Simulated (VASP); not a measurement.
Crystal: CaCuO3.

```xyz
5
Lattice="3.8036 0.0000 0.0000 0.0000 3.8036 0.0000 0.0000 0.0000 3.8036" Properties=species:S:1:pos:R:3 pbc="T T T"
Cu    0.1595    0.1744   -0.0296
Ca    1.8654    1.7401    2.0708
O     0.0091    0.0826    1.9022
O    -0.0774    2.0328   -0.0836
O     1.9165    0.0469   -0.0088
```

The cell comes from a database or a generator and needn't be the stable form of this composition.

The cell isn't the ideal one: atoms moved at random, drawn with an rms of 0.15 Å.

| Quantity | Value |
| --- | --- |
| Program | VASP 6.6.1 |
| Task | relaxation of the atoms |
| Functional | PW91 |
| Potentials or basis | VASP PAW PBE potentials, release 64 (Cu, Ca_sv, O) |
| Cutoff | 520 eV |
| k mesh | 7 × 7 × 7 |
| Occupations | gaussian, width 0.05 eV |
| Spin | no spin polarisation |

At the start: pressure 3.9 GPa; volume 11.01 Å³/atom.

Q: Where does the relaxation end?

A: Over 21 steps the energy falls by 69.5 meV/atom; space group C2 (No. 5, to 0.05 Å).

The path:
```csv
step,energy change (eV),largest force (eV/Å),pressure (GPa)
1,0.0000,2.7328,3.89
2,-0.1356,1.4766,2.21
3,-0.1428,1.2143,1.96
4,-0.1954,1.0421,1.54
5,-0.3013,0.5867,0.87
6,-0.3160,0.5702,1.49
7,-0.3411,0.3212,0.88
8,-0.3407,0.3242,0.86
9,-0.3440,0.0913,0.88
10,-0.3446,0.0775,0.85
11,-0.3456,0.0596,0.79
12,-0.3449,0.1518,0.75
13,-0.3458,0.0869,0.77
14,-0.3461,0.0383,0.79
15,-0.3462,0.0487,0.78
16,-0.3463,0.0478,0.90
17,-0.3465,0.0448,0.75
18,-0.3468,0.0472,0.70
19,-0.3471,0.0742,0.65
20,-0.3472,0.0614,0.66
21,-0.3473,0.0274,0.67
```

Final structure:
```
Cu Ca O
1.0
     3.80364    0.00000    0.00000
     0.00000    3.80364    0.00000
     0.00000    0.00000    3.80364
Cu Ca O
1 1 3
Direct
  0.04193 0.04585 0.99222
  0.54475 0.54697 0.49264
  0.04140 0.05008 0.49274
  0.03182 0.54550 0.98856
  0.54093 0.03823 0.00013
```

Caveat: the PAW data sets were made with another functional, which shifts forces and pressure a little; an odd number of electrons without spin polarisation forces a metal; a magnetic or distorted state may lie lower; the run has no spin polarisation.

Run time: the PW91 relaxation behind this (5 atoms in its input) took 22 min (wall time) on one MPI rank of Intel Xeon Platinum 8559C (Emerald Rapids). Launch command: `mpirun -np 1 vasp_std > vasp.out`. The host was shared with other jobs.
